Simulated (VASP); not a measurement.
# RbLuS2 (R-3m) in VASP: notebook, part 2 of 3

VASP 6.6.1. The steps go on from the part before.

**3. Single point, PBEsol**

This run uses another cell than the first one, of 23.55 Å³/atom.

The input, INCAR:

```
PREC = Accurate ; ENCUT = 520
EDIFF = 1E-6 ; ISMEAR = 0
SIGMA = 0.01 ; LREAL = F
LASPH = T ; NELM = 60
ALGO = Normal ; ISIF = 2
LWAVE = F ; LCHARG = F
GGA = PS ; NBANDS = 31
```

The input, KPOINTS:

```
regular mesh
0
Gamma
  6 6 6
```

The input, POSCAR:

```
RbLuS2
1.0
    1.9198760642      1.1084409625      7.3778720812
   -1.9198760642      1.1084409625      7.3778720812
    0.0000000000     -2.2168819250      7.3778720812
Rb Lu S
1 1 2
Direct
    0.0000000000      0.0000000000      0.0000000000
    0.5000000000      0.5000000000      0.5000000000
    0.2319277339      0.2319277339      0.2319277339
    0.7680722661      0.7680722661      0.7680722661
```

Potentials or basis: VASP PAW PBE potentials, release 64 (Rb_sv, Lu, S).

Run with:

```
$ cat potpaw_PBE.64/Rb_sv/POTCAR potpaw_PBE.64/Lu/POTCAR potpaw_PBE.64/S/POTCAR > POTCAR
$ mpirun -np 1 vasp_std > vasp.out
```

OUTCAR:

```text
PREC = Accurate
   ENCUT = 520
   EDIFF = 1E-6
   ISMEAR = 0
   LREAL = F
   LASPH = T
   NELM = 60
   ISIF = 2
   GGA = PS

 ion  position               nearest neighbor table
   1  0.000  0.000  0.000-   4 3.15   4 3.15   3 3.15   3 3.15   4 3.15   3 3.15   2 4.30   2 4.30
                             2 4.30   2 4.30   2 4.30   2 4.30
   2  0.500  0.500  0.500-   3 2.65   3 2.65   4 2.65   4 2.65   3 2.65   4 2.65   1 4.30   1 4.30
                             1 4.30   1 4.30   1 4.30   1 4.30
   3  0.232  0.232  0.232-   2 2.65   2 2.65   2 2.65   1 3.15   1 3.15   1 3.15
   4  0.768  0.768  0.768-   2 2.65   2 2.65   2 2.65   1 3.15   1 3.15   1 3.15

  LATTYP: Found a trigonal (rhomboedric) cell.
 ALAT       =     7.7037368800
 COS(alpha) =     0.8757851550

  Lattice vectors:

 A1 = (   1.9198760642,   1.1084409625,   7.3778720812)
 A2 = (  -1.9198760642,   1.1084409625,   7.3778720812)
 A3 = (   0.0000000000,  -2.2168819250,   7.3778720812)

Analysis of symmetry for initial positions (statically):
=====================================================================
 Subroutine PRICEL returns:
 Original cell was already a primitive cell.

 Routine SETGRP: Setting up the symmetry group for a
 trigonal (rhombohedral) supercell.

 Subroutine GETGRP returns: Found 12 space group operations
 (whereof 12 operations were pure point group operations)
 out of a pool of 12 trial point group operations.

The static configuration has the point symmetry D_3d.

Analysis of symmetry for dynamics (positions and initial velocities):
=====================================================================
 Subroutine PRICEL returns:
 Original cell was already a primitive cell.

 Routine SETGRP: Setting up the symmetry group for a
 trigonal (rhombohedral) supercell.

 Subroutine GETGRP returns: Found 12 space group operations
 (whereof 12 operations were pure point group operations)
 out of a pool of 12 trial point group operations.

The dynamic configuration has the point symmetry D_3d.

 Subroutine INISYM returns: Found 12 space group operations
 (whereof 12 operations are pure point group operations),
 and found     1 'primitive' translations

----------------------------------------------------------------------------------------

                                     Primitive cell

  volume of cell :      94.2037

  direct lattice vectors                    reciprocal lattice vectors
     1.919876064  1.108440963  7.377872081     0.260433478  0.150361338  0.045180145
    -1.919876064  1.108440963  7.377872081    -0.260433478  0.150361338  0.045180145
     0.000000000 -2.216881925  7.377872081     0.000000000 -0.300722677  0.045180145

  length of vectors
     7.703736880  7.703736880  7.703736880     0.304097639  0.304097639  0.304097639

  position of ions in fractional coordinates (direct lattice)
     0.000000000  0.000000000  0.000000000
     0.500000000  0.500000000  0.500000000
     0.231927734  0.231927734  0.231927734
     0.768072266  0.768072266  0.768072266

  ion indices of the primitive-cell ions
   primitive index   ion index
                 1           1
                 2           2
[... 25 lines left out ...]
 ===========================================

 Found     32 irreducible k-points:

 Following reciprocal coordinates:
            Coordinates               Weight
  0.000000  0.000000  0.000000      1.000000
  0.166667  0.000000  0.000000      6.000000
  0.333333  0.000000  0.000000      6.000000
  0.500000  0.000000  0.000000      3.000000
  0.166667  0.166667  0.000000      6.000000
  0.333333  0.166667  0.000000     12.000000
[... 16 lines left out ...]
  0.500000  0.500000  0.166667      6.000000
 -0.333333  0.500000  0.166667     12.000000
 [... further k-points ...]
   k-points           NKPTS =     32   k-points in BZ     NKDIM =     32   number of bands    NBANDS=     31
   number of dos      NEDOS =    301   number of ions     NIONS =      4
   total plane-waves  NPLWV = 216000
   dimension x,y,z NGX =    60 NGY =   60 NGZ =   60
   dimension x,y,z NGXF=   120 NGYF=  120 NGZF=  120
   ions per type =               1   1   2
   NGX,Y,Z   is equivalent  to a cutoff of  12.95, 12.95, 12.95 a.u.
   NGXF,Y,Z  is equivalent  to a cutoff of  25.90, 25.90, 25.90 a.u.
 SYSTEM =  unknown system
   PREC   = accura    normal or accurate (medium, high low for compatibility)
   ISTART =      0    job   : 0-new  1-cont  2-samecut
   ICHARG =      2    charge: 1-file 2-atom 10-const
   ISPIN  =      1    spin polarized calculation?
   LNONCOLLINEAR =      F non collinear calculations
   LSORBIT =      F    spin-orbit coupling
   LASPH  =      T    aspherical Exc in radial PAW
   ENCUT  =  520.0 eV  38.22 Ry    6.18 a.u.  14.32 14.32 14.32*2*pi/ulx,y,z
   NELM   =     60;   NELMIN=  2; NELMDL= -5     # of ELM steps
   EDIFF  = 0.1E-05   stopping-criterion for ELM
   LREAL  =      F    real-space projection
   EDIFFG = 0.1E-04   stopping-criterion for IOM
   NSW    =      0    number of steps for IOM
   IBRION =     -1    ionic relax: 0-MD 1-quasi-New 2-CG
   NFREE  =      0    steps in history (QN), initial steepest desc. (CG)
   ISIF   =      2    stress and relaxation
   ISYM   =      2    0-nonsym 1-usesym 2-fastsym
   POTIM  = 0.5000    time-step for ionic-motion
   TEBEG  =    0.0;   TEEND  =   0.0 temperature during run
   PSTRESS=    0.0 pullay stress
   NELECT =      46.0000    total number of electrons
   NUPDOWN=      -1.0000    fix difference up-down
   EMIN   =  10.00;   EMAX   =-10.00  energy-range for DOS
   EFERMI =   0.00;   METHOD = LEGACY
   ISMEAR =     0;   SIGMA  =   0.01  broadening in eV -4-tet -1-fermi 0-gaus
   EFERMI_NEDOS =   21; number of points for ismear=-14 and -15
   IALGO  =     38    algorithm
   IMIX   =      4    mixing-type and parameters
     AMIX     =   0.40;   BMIX     =  1.00
     AMIX_MAG =   1.60;   BMIX_MAG =  1.00
  volume/ion in A,a.u.               =      23.55       158.93
  Fermi-wavevector in a.u.,A,eV,Ry     =   1.289154  2.436147 22.611760  1.661918
  Thomas-Fermi vector in A             =   2.421064
   LORBIT       =      0    0 simple, 1 ext, 2 COOP (PROOUT), +10 PAW based schemes
   GGA     = PS    functional components
   LHFCALC =     F    Hartree Fock is set to
   AEXX    =    0.0000 exact exchange contribution
   IVDW    =     0    specifies the selected vdW correction
   LEPSILON=     F    determine dielectric tensor
   LRPA    =     F    only Hartree local field effects (RPA)
 non-spin polarized calculation
 Gauss-broadening in eV      SIGMA  =   0.01
  energy-cutoff  :      520.00
  volume of cell :       94.20
 maximum number of plane-waves:      2560
 NGX is ok and might be reduce to    60
   NGX = 29   NGY = 29   NGZ = 29

 number of electron      45.9999996 magnetization

 Free energy of the ion-electron system (eV)
  ---------------------------------------------------
  ext. energy  EPLUGINS =         0.00000000
  ---------------------------------------------------
  free energy    TOTEN  =       -22.03189911 eV

  energy without entropy =      -22.03189911  energy(sigma->0) =      -22.03189911

 E-fermi :   2.5354     XC(G=0):  -9.9350

 val. band max:        2.4396107771   @ k =   0.0000   0.0000   0.0000
 cond. band min:       4.2741256767   @ k =   0.5000   0.5000   0.0000
 fundamental gap:      1.8345148996
 Fermi energy:         2.5354399172

 k-point     1 :       0.0000    0.0000    0.0000
  band No.  band energies     occupation
      1     -52.3719      2.00000
      2     -23.4615      2.00000
      3     -23.1483      2.00000
      4     -23.0182      2.00000
      5     -23.0182      2.00000
      6      -9.6709      2.00000
[... 805 lines left out ...]
     30       9.5128      0.00000
     31       9.7337      0.00000

 [... further k-points ...]

------------------------ aborting loop because EDIFF is reached ----------------------------------------

  FORCE on cell =-STRESS in cart. coord.  units (eV):
  Direction    XX          YY          ZZ          XY          YZ          ZX
  --------------------------------------------------------------------------------------
  -------------------------------------------------------------------------------------
  Total        2.4980895      2.4980895      2.5003882      0.0000000      0.0000000      0.0000000
  in kB       42.4864496     42.4864496     42.5255451      0.0000000      0.0000000      0.0000000
  external PRESSURE =      42.4994814 kB  Pullay stress =       0.0000000 kB

 VOLUME and BASIS-vectors are now :
 -----------------------------------------------------------------------------
  energy-cutoff  :      520.00
  volume of cell :       94.20
      direct lattice vectors                 reciprocal lattice vectors
     1.919876064  1.108440963  7.377872081     0.260433478  0.150361338  0.045180145
    -1.919876064  1.108440963  7.377872081    -0.260433478  0.150361338  0.045180145
     0.000000000 -2.216881925  7.377872081     0.000000000 -0.300722677  0.045180145

 POSITION                                       TOTAL-FORCE (eV/Angst)
 -----------------------------------------------------------------------------------
      0.00000      0.00000      0.00000         0.000000      0.000000     -0.000000
      0.00000      0.00000     11.06681         0.000000     -0.000000      0.000000
      0.00000      0.00000      5.13340         0.000000      0.000000      0.023927
      0.00000      0.00000     17.00022         0.000000      0.000000     -0.023927
 -----------------------------------------------------------------------------------
    total drift:                               -0.000000     -0.000000     -0.000000

  FREE ENERGIE OF THE ION-ELECTRON SYSTEM (eV)
  ---------------------------------------------------
  free  energy   TOTEN  =       -22.0318991103 eV

  energy  without entropy=      -22.0318991103  energy(sigma->0) =      -22.03189911
```

OSZICAR:

```text
N       E                     dE             d eps       ncg     rms          rms(c)
DAV:   1     0.326297188973E+03    0.32630E+03   -0.19452E+04  2912   0.396E+03
DAV:   2     0.177457176255E+02   -0.30855E+03   -0.29177E+03  2571   0.636E+02
DAV:   3    -0.201251300327E+02   -0.37871E+02   -0.37275E+02  2534   0.120E+02
DAV:   4    -0.229973436115E+02   -0.28722E+01   -0.28543E+01  3400   0.306E+01
DAV:   5    -0.230738285932E+02   -0.76485E-01   -0.76411E-01  2656   0.384E+00    0.928E+00
DAV:   6    -0.220585303011E+02    0.10153E+01   -0.16057E+00  3262   0.580E+01    0.616E+00
DAV:   7    -0.220507387499E+02    0.77916E-02   -0.22594E+00  2820   0.685E+00    0.315E+00
DAV:   8    -0.220302354001E+02    0.20503E-01   -0.23496E-01  2840   0.664E+00    0.128E+00
DAV:   9    -0.220317279127E+02   -0.14925E-02   -0.28331E-02  2865   0.190E+00    0.398E-01
DAV:  10    -0.220314892924E+02    0.23862E-03   -0.37413E-03  3481   0.815E-01    0.224E-01
DAV:  11    -0.220318391886E+02   -0.34990E-03   -0.10281E-03  2349   0.177E-01    0.638E-02
DAV:  12    -0.220318941380E+02   -0.54949E-04   -0.86655E-05  2739   0.538E-02    0.152E-02
DAV:  13    -0.220318981327E+02   -0.39947E-05   -0.26278E-05  2732   0.510E-02    0.708E-03
DAV:  14    -0.220318991103E+02   -0.97756E-06   -0.66392E-06  2709   0.175E-02
   1 F= -.22031899E+02 E0= -.22031899E+02  d E =-.685119E-44
```

Wall time 3.4 min (1 thread of AMD EPYC 9R45 (Zen 5), shared host); peak memory 0.52 GiB.

What came out:

```yaml
Free_energy: -22.0319 eV
Pressure: 4.2 GPa
Largest_force: 0.024 eV/Å
Band_gap_on_the_k_mesh: 1.83 eV (least direct gap 2.68 eV)
```

Forces in eV/Å, atoms in the order of the input:
```
Rb   0.000  0.000  0.000
Lu   0.000  0.000  0.000
S    0.000  0.000  0.024
S    0.000  0.000 -0.024
```

Caveat: the cell stands under pressure; the PAW data sets were made with another functional, which shifts forces and pressure a little; spin-orbit coupling is left out, which moves the levels of the heavy elements.

**4. Single point, PBEsol**

This run uses another cell than the first one, of 24.33 Å³/atom.

The input, INCAR:

```
SYSTEM = RbLuS2
PREC = Accurate
ENCUT = 520
EDIFF = 1E-6
ISMEAR = 0
SIGMA = 0.01
LREAL = .False.
LASPH = .True.
NELM = 100
ALGO = Normal
ISIF = 2
LWAVE = .False.
LCHARG = .False.
GGA = PS
NBANDS = 31
```

The input, KPOINTS:

```
Automatic mesh
0
Gamma
  6 6 6
  0 0 0
```

The input, POSCAR:

```
RbLuS2
1.0
    1.9417959962      1.1210964411      7.4512786389
   -1.9417959962      1.1210964411      7.4512786389
    0.0000000000     -2.2421928822      7.4512786389
Rb Lu S
1 1 2
Direct
    0.0000000000      0.0000000000      0.0000000000
    0.5000000000      0.5000000000      0.5000000000
    0.2311665302      0.2311665302      0.2311665302
    0.7688334698      0.7688334698      0.7688334698
```

Run with:

```
$ cat potpaw_PBE.64/Rb_sv/POTCAR potpaw_PBE.64/Lu/POTCAR potpaw_PBE.64/S/POTCAR > POTCAR
$ mpirun -np 1 vasp_std > vasp.out
```

Wall time 3.6 min (1 thread of AMD EPYC 9R45 (Zen 5), shared host); peak memory 0.47 GiB.

The run converged. Its results:

```
Free energy            : -22.0940 eV
Pressure               : 2.2 GPa
Largest force          : 0.024 eV/Å
Band gap on the k mesh : 1.95 eV (least direct gap 2.79 eV)
```

Forces on the atoms (eV/Å):
```
Rb   0.000  0.000  0.000
Lu   0.000  0.000  0.000
S    0.000  0.000  0.024
S    0.000  0.000 -0.024
```

Levels at points of the mesh, in eV from the valence-band top:
| k point | band 19 | band 20 | band 21 | band 22 | band 23 | band 24 | band 25 | band 26 | band 27 | band 28 |
| --- | --- | --- | --- | --- | --- | --- | --- | --- | --- | --- |
| (0.00, 0.00, 0.00) | -1.87 | -1.87 | -0.31 | 0.00 | 0.00 | 3.13 | 3.61 | 3.61 | 3.74 | 5.52 |
| (0.50, 0.00, 0.00) | -2.69 | -1.62 | -1.55 | -1.42 | -1.00 | 2.51 | 4.05 | 5.41 | 5.83 | 6.16 |
| (0.50, 0.50, 0.00) | -2.31 | -1.97 | -1.74 | -0.89 | -0.84 | 1.95 | 4.74 | 5.67 | 5.73 | 5.81 |
| (0.50, 0.50, 0.50) | -1.82 | -1.82 | -1.23 | -0.13 | -0.13 | 3.69 | 3.69 | 3.73 | 4.01 | 5.45 |

Caveat: the PAW data sets were made with another functional, which shifts forces and pressure a little; spin-orbit coupling is left out, which moves the levels of the heavy elements.

(Part 2 of 3 ends here.)
